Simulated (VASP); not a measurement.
# LaAg in VASP: further runs, part 2 of 4

VASP 6.6.1.

## (3) Electric field gradients, PBEsol (zz strain of -1 %)

INCAR reads:

```
PREC = Accurate
ENCUT = 520
EDIFF = 1E-8
ISMEAR = -1
SIGMA = 0.08
LREAL = False
LASPH = True
NELM = 80
ALGO = Normal
ISIF = 2
LWAVE = False
LCHARG = False
GGA = PS
LEFG = True
NBANDS = 18
```

KPOINTS reads:

```
Automatic mesh
0
Gamma
  9 9 9
```

POSCAR reads:

```
LaAg
1.0
    3.7600000000      0.0000000000      0.0000000000
    0.0000000000      3.7600000000      0.0000000000
    0.0000000000      0.0000000000      3.7224000000
La Ag
1 1
Direct
    0.5000000000      0.5000000000      0.5000000000
    0.0000000000      0.0000000000      0.0000000000
```

Potentials or basis: VASP PAW PBE potentials, release 64 (La, Ag).

The run is started by

```sh
cat potpaw_PBE.64/La/POTCAR potpaw_PBE.64/Ag/POTCAR > POTCAR
mpirun -np 1 vasp_std > vasp.out
```

OUTCAR:

```text
PREC = Accurate
   ENCUT = 520
   EDIFF = 1E-8
   ISMEAR = -1
   LREAL = False
   LASPH = True
   NELM = 80
   ISIF = 2
   GGA = PS

 ion  position               nearest neighbor table
   1  0.500  0.500  0.500-   2 3.25   2 3.25   2 3.25   2 3.25   2 3.25   2 3.25   2 3.25   2 3.25

   2  0.000  0.000  0.000-   1 3.25   1 3.25   1 3.25   1 3.25   1 3.25   1 3.25   1 3.25   1 3.25

  LATTYP: Found a simple tetragonal cell.
 ALAT       =     3.7600000000
 C/A-ratio  =     0.9900000000

  Lattice vectors:

 A1 = (   3.7600000000,   0.0000000000,   0.0000000000)
 A2 = (   0.0000000000,   3.7600000000,   0.0000000000)
 A3 = (   0.0000000000,   0.0000000000,   3.7224000000)

Analysis of symmetry for initial positions (statically):
=====================================================================
 Subroutine PRICEL returns:
 Original cell was already a primitive cell.

 Routine SETGRP: Setting up the symmetry group for a
 simple tetragonal supercell.

 Subroutine GETGRP returns: Found 16 space group operations
 (whereof 16 operations were pure point group operations)
 out of a pool of 16 trial point group operations.

The static configuration has the point symmetry D_4h.

Analysis of symmetry for dynamics (positions and initial velocities):
=====================================================================
 Subroutine PRICEL returns:
 Original cell was already a primitive cell.

 Routine SETGRP: Setting up the symmetry group for a
 simple tetragonal supercell.

 Subroutine GETGRP returns: Found 16 space group operations
 (whereof 16 operations were pure point group operations)
[... 159 lines left out ...]
      1     -24.6068      2.00000
      2      -7.9521      2.00000
      3      -7.9521      2.00000
      4      -7.9194      2.00000
      5       2.9983      2.00000
      6       3.0021      2.00000
[... 481 lines left out ...]
      5       3.3083      2.00000
      6       3.4908      2.00000
[... 10 lines left out ...]
     17      10.2835      0.00000
     18      10.3234      0.00000

 [... further k-points ...]

------------------------ aborting loop because EDIFF is reached ----------------------------------------

  FORCE on cell =-STRESS in cart. coord.  units (eV):
  Direction    XX          YY          ZZ          XY          YZ          ZX
  --------------------------------------------------------------------------------------
  -------------------------------------------------------------------------------------
  Total        0.0479184      0.0479184      0.1108575      0.0000000      0.0000000      0.0000000
  in kB        1.4588614      1.4588614      3.3750239      0.0000000      0.0000000      0.0000000
  external PRESSURE =       2.0975822 kB  Pullay stress =       0.0000000 kB

 VOLUME and BASIS-vectors are now :
 -----------------------------------------------------------------------------
  energy-cutoff  :      520.00
  volume of cell :       52.63
      direct lattice vectors                 reciprocal lattice vectors
     3.760000000  0.000000000  0.000000000     0.265957447  0.000000000  0.000000000
     0.000000000  3.760000000  0.000000000     0.000000000  0.265957447  0.000000000
     0.000000000  0.000000000  3.722400000     0.000000000  0.000000000  0.268643886

 POSITION                                       TOTAL-FORCE (eV/Angst)
 -----------------------------------------------------------------------------------
      1.88000      1.88000      1.86120         0.000000      0.000000      0.000000
      0.00000      0.00000      0.00000         0.000000      0.000000      0.000000
 -----------------------------------------------------------------------------------
    total drift:                               -0.000000      0.000000      0.000000

  FREE ENERGIE OF THE ION-ELECTRON SYSTEM (eV)
  ---------------------------------------------------
  free  energy   TOTEN  =        -9.1292766385 eV

  energy  without entropy=       -9.0910487492  energy(sigma->0) =       -9.11016269

 Electric field gradients (V/A^2)
---------------------------------------------------------------------
 ion       V_xx      V_yy      V_zz      V_xy      V_xz      V_yz
---------------------------------------------------------------------
   1      -3.478    -3.478     6.955    -0.000    -0.000    -0.000
   2       0.381     0.381    -0.763    -0.000     0.000    -0.000
---------------------------------------------------------------------

 Electric field gradients after diagonalization (V/A^2)
 (convention: |V_zz| > |V_xx| > |V_yy|)
----------------------------------------------------------------------
 ion       V_xx      V_yy      V_zz     asymmetry (V_yy - V_xx)/ V_zz
----------------------------------------------------------------------
   1      -3.478    -3.478     6.955       0.000
   2       0.381     0.381    -0.763       0.000
----------------------------------------------------------------------

           NMR quadrupolar parameters

 Cq : quadrupolar parameter    Cq=e*Q*V_zz/h
 eta: asymmetry parameters     (V_yy - V_xx)/ V_zz
 Q  : nuclear electric quadrupole moment in mb (millibarn)
----------------------------------------------------------------------
 ion       Cq(MHz)       eta       Q (mb)
----------------------------------------------------------------------
   1       0.017       0.000       1.000
   2      -0.002       0.000       1.000
----------------------------------------------------------------------
```

OSZICAR:

```text
N       E                     dE             d eps       ncg     rms          rms(c)
DAV:   1     0.169192707517E+03    0.16919E+03   -0.91066E+03  2844   0.177E+03
DAV:   2     0.119257700801E+02   -0.15727E+03   -0.14687E+03  3216   0.248E+02
DAV:   3    -0.872570528179E+01   -0.20651E+02   -0.19290E+02  3942   0.115E+02
DAV:   4    -0.101291884547E+02   -0.14035E+01   -0.13735E+01  4886   0.271E+01
DAV:   5    -0.101677235593E+02   -0.38535E-01   -0.38450E-01  3812   0.364E+00    0.712E+00
DAV:   6    -0.931619457382E+01    0.85153E+00   -0.11716E+01  4386   0.264E+01    0.450E+00
DAV:   7    -0.915372664555E+01    0.16247E+00   -0.11155E+00  4248   0.830E+00    0.138E+00
DAV:   8    -0.913447731441E+01    0.19249E-01   -0.16437E-01  4690   0.274E+00    0.557E-01
DAV:   9    -0.912944777867E+01    0.50295E-02   -0.19911E-02  4312   0.114E+00    0.138E-01
DAV:  10    -0.912925128118E+01    0.19650E-03   -0.17206E-03  4876   0.345E-01    0.238E-02
DAV:  11    -0.912926284154E+01   -0.11560E-04   -0.82272E-05  4632   0.538E-02    0.201E-02
DAV:  12    -0.912927842005E+01   -0.15579E-04   -0.85112E-05  4272   0.721E-02    0.153E-02
DAV:  13    -0.912927609894E+01    0.23211E-05   -0.19373E-05  5076   0.367E-02    0.435E-03
DAV:  14    -0.912927670250E+01   -0.60356E-06   -0.51727E-06  4368   0.155E-02    0.274E-03
DAV:  15    -0.912927663354E+01    0.68963E-07   -0.13166E-06  4742   0.758E-03    0.809E-04
DAV:  16    -0.912927663850E+01   -0.49683E-08   -0.99924E-08  4552   0.221E-03
   1 F= -.91292766E+01 E0= -.91101627E+01  d E =-.382279E-01
```

stdout:

```text
POSCAR found type information on POSCAR LaAg
 POSCAR found :  2 types and       2 ions
 scaLAPACK will be used
 -----------------------------------------------------------------------------
|                                                                             |
|                                                                             |
|     You enforced a specific xc type in the INCAR file but a different       |
|     I HOPE YOU KNOW WHAT YOU ARE DOING!                                     |
|                                                                             |
 -----------------------------------------------------------------------------

 LDA part: xc-table for (Slater+PW92), standard interpolation
 POSCAR, INCAR and KPOINTS ok, starting setup
 FFT: planning ... GRIDC
 FFT: planning ... GRID_SOFT
 FFT: planning ... GRID
 WAVECAR not read
 entering main loop
ion   1

ion   2
```

It took 65 s on 1 thread of Intel Xeon Platinum 8259CL at 2.50GHz (Skylake/Cascade Lake), shared host; peak memory 0.23 GiB.

What came out:

```yaml
Free_energy: -9.1293 eV
Pressure: 0.2 GPa
Band_gap_on_the_k_mesh: zero (bands 11 and 12 overlap by 2.17 eV)
Largest_electric_field_gradient_by_atom: La +7.0; Ag -0.8 V/Å²
```

Stress tensor (GPa, compression positive):
```
0.15 0.00 0.00
0.00 0.15 0.00
0.00 0.00 0.34
```

Levels at points of the mesh, in eV from the Fermi level:
```csv
k point,band 8,band 9,band 10,band 11,band 12,band 13,band 14,band 15
"(0.00, 0.00, 0.00)",-4.70,-4.68,-4.68,0.18,0.21,1.74,1.74,1.77
```

Electric field gradients, principal values (V/Å²):
```tsv
atom	least	middle	greatest (by size)
1 La	-3.478	-3.478	6.955
2 Ag	0.381	0.381	-0.763
```

Caveat: the cell differs from its parent crystal (zz strain of -1 %); without QUAD_EFG the Cq values of the log hold for a quadrupole moment of 1 mb, not for the nuclei; the PAW data sets were made with another functional, which shifts forces and pressure a little; spin-orbit coupling is left out, which moves the levels of the heavy elements.

## (4) Electric field gradients, PBEsol (zz strain of +2 %)

INCAR reads:

```
ALGO = Normal
EDIFF = 1E-8
ENCUT = 520
GGA = PS
ISIF = 2
ISMEAR = -1
LASPH = True
LCHARG = False
LEFG = True
LREAL = False
LWAVE = False
NBANDS = 18
NELM = 60
PREC = Accurate
SIGMA = 0.08
```

KPOINTS reads:

```
k-points
0
Gamma
  9 9 9
```

POSCAR, as its differences from that of step 3:

```diff
@@ -4,3 +4,3 @@
     0.0000000000      3.7600000000      0.0000000000
-    0.0000000000      0.0000000000      3.7224000000
+    0.0000000000      0.0000000000      3.8352000000
 La Ag
```

Potentials or basis: VASP PAW PBE potentials, release 64 (La, Ag).

The run is started by

```sh
cat potpaw_PBE.64/La/POTCAR potpaw_PBE.64/Ag/POTCAR > POTCAR
mpirun -np 1 vasp_std > vasp.out
```

OUTCAR:

```text
EDIFF = 1E-8
   ENCUT = 520
   GGA = PS
   ISIF = 2
   ISMEAR = -1
   LASPH = True
   LREAL = False
   NELM = 60
   PREC = Accurate

 ion  position               nearest neighbor table
   1  0.500  0.500  0.500-   2 3.28   2 3.28   2 3.28   2 3.28   2 3.28   2 3.28   2 3.28   2 3.28

   2  0.000  0.000  0.000-   1 3.28   1 3.28   1 3.28   1 3.28   1 3.28   1 3.28   1 3.28   1 3.28

  LATTYP: Found a simple tetragonal cell.
 ALAT       =     3.7600000000
 C/A-ratio  =     1.0200000000

  Lattice vectors:

 A1 = (   3.7600000000,   0.0000000000,   0.0000000000)
 A2 = (   0.0000000000,   3.7600000000,   0.0000000000)
 A3 = (   0.0000000000,   0.0000000000,   3.8352000000)

Analysis of symmetry for initial positions (statically):
=====================================================================
 Subroutine PRICEL returns:
 Original cell was already a primitive cell.

 Routine SETGRP: Setting up the symmetry group for a
 simple tetragonal supercell.

 Subroutine GETGRP returns: Found 16 space group operations
 (whereof 16 operations were pure point group operations)
 out of a pool of 16 trial point group operations.

The static configuration has the point symmetry D_4h.

Analysis of symmetry for dynamics (positions and initial velocities):
=====================================================================
 Subroutine PRICEL returns:
 Original cell was already a primitive cell.

 Routine SETGRP: Setting up the symmetry group for a
 simple tetragonal supercell.

 Subroutine GETGRP returns: Found 16 space group operations
 (whereof 16 operations were pure point group operations)
 out of a pool of 16 trial point group operations.

The dynamic configuration has the point symmetry D_4h.
[... 150 lines left out ...]
 cond. band min:       8.0680316075   @ k =   0.0000   0.0000   0.2222
 fundamental gap:      0.0299891610
 Fermi energy:         8.0387445919

 k-point     1 :       0.0000    0.0000    0.0000
  band No.  band energies     occupation
      1     -24.9975      2.00000
      2      -8.3862      2.00000
      3      -8.3285      2.00000
      4      -8.3285      2.00000
      5       2.7882      2.00000
      6       2.8033      2.00000
[... 481 lines left out ...]
      5       3.0927      2.00000
      6       3.2423      2.00000
[... 10 lines left out ...]
     17       9.8746      0.00000
     18       9.9119      0.00000

 [... further k-points ...]
[... 5 lines left out ...]
  --------------------------------------------------------------------------------------
  -------------------------------------------------------------------------------------
  Total       -0.4454526     -0.4454526     -0.5987818      0.0000000     -0.0000000     -0.0000000
  in kB      -13.1628033    -13.1628033    -17.6935705      0.0000000     -0.0000000     -0.0000000
  external PRESSURE =     -14.6730591 kB  Pullay stress =       0.0000000 kB

 VOLUME and BASIS-vectors are now :
 -----------------------------------------------------------------------------
  energy-cutoff  :      520.00
  volume of cell :       54.22
      direct lattice vectors                 reciprocal lattice vectors
     3.760000000  0.000000000  0.000000000     0.265957447  0.000000000  0.000000000
     0.000000000  3.760000000  0.000000000     0.000000000  0.265957447  0.000000000
     0.000000000  0.000000000  3.835200000     0.000000000  0.000000000  0.260742595

 POSITION                                       TOTAL-FORCE (eV/Angst)
 -----------------------------------------------------------------------------------
      1.88000      1.88000      1.91760         0.000000      0.000000      0.000000
      0.00000      0.00000      0.00000         0.000000      0.000000      0.000000
 -----------------------------------------------------------------------------------
    total drift:                               -0.000000      0.000000      0.000000

  FREE ENERGIE OF THE ION-ELECTRON SYSTEM (eV)
  ---------------------------------------------------
  free  energy   TOTEN  =        -9.1224979296 eV

  energy  without entropy=       -9.0841409429  energy(sigma->0) =       -9.10331944

 Electric field gradients (V/A^2)
---------------------------------------------------------------------
 ion       V_xx      V_yy      V_zz      V_xy      V_xz      V_yz
---------------------------------------------------------------------
   1       5.853     5.853   -11.706     0.000    -0.000    -0.000
   2      -0.688    -0.688     1.375     0.000    -0.000     0.000
---------------------------------------------------------------------

 Electric field gradients after diagonalization (V/A^2)
 (convention: |V_zz| > |V_xx| > |V_yy|)
----------------------------------------------------------------------
 ion       V_xx      V_yy      V_zz     asymmetry (V_yy - V_xx)/ V_zz
----------------------------------------------------------------------
   1       5.853     5.853   -11.706       0.000
   2      -0.688    -0.688     1.375       0.000
----------------------------------------------------------------------

           NMR quadrupolar parameters

 Cq : quadrupolar parameter    Cq=e*Q*V_zz/h
 eta: asymmetry parameters     (V_yy - V_xx)/ V_zz
 Q  : nuclear electric quadrupole moment in mb (millibarn)
----------------------------------------------------------------------
 ion       Cq(MHz)       eta       Q (mb)
----------------------------------------------------------------------
   1      -0.028       0.000       1.000
   2       0.003       0.000       1.000
----------------------------------------------------------------------
```

stdout:

```text
POSCAR found type information on POSCAR LaAg
 POSCAR found :  2 types and       2 ions
 scaLAPACK will be used
 -----------------------------------------------------------------------------
|                                                                             |
|                                                                             |
|     You enforced a specific xc type in the INCAR file but a different       |
|     I HOPE YOU KNOW WHAT YOU ARE DOING!                                     |
|                                                                             |
 -----------------------------------------------------------------------------

 LDA part: xc-table for (Slater+PW92), standard interpolation
 POSCAR, INCAR and KPOINTS ok, starting setup
 FFT: planning ... GRIDC
 FFT: planning ... GRID_SOFT
 FFT: planning ... GRID
 WAVECAR not read
 entering main loop
ion   1

ion   2
```

Run time: 75 s. Hardware: 1 thread of Intel Xeon Platinum 8259CL at 2.50GHz (Skylake/Cascade Lake), shared host; peak memory 0.24 GiB.

Results:

| Quantity | Value |
| --- | --- |
| Free energy | -9.1225 eV |
| Pressure | -1.5 GPa |
| Band gap on the k mesh | zero (bands 11 and 12 overlap by 2.03 eV) |
| Largest electric field gradient by atom | La -11.7; Ag +1.4 V/Å² |

Levels at points of the mesh, in eV from the Fermi level:
```tsv
k point	band 8	band 9	band 10	band 11	band 12	band 13	band 14	band 15
(0.00, 0.00, 0.00)	-4.62	-4.62	-4.58	0.15	0.22	1.64	1.68	1.68
```

Electric field gradients, principal values (V/Å²):
```
atom   least  middle  greatest (by size)
1 La   5.853   5.853             -11.706
2 Ag  -0.688  -0.688               1.375
```

Caveat: the cell differs from its parent crystal (zz strain of +2 %); without QUAD_EFG the Cq values of the log hold for a quadrupole moment of 1 mb, not for the nuclei; the PAW data sets were made with another functional, which shifts forces and pressure a little; spin-orbit coupling is left out, which moves the levels of the heavy elements.

(Part 2 of 4 ends here.)
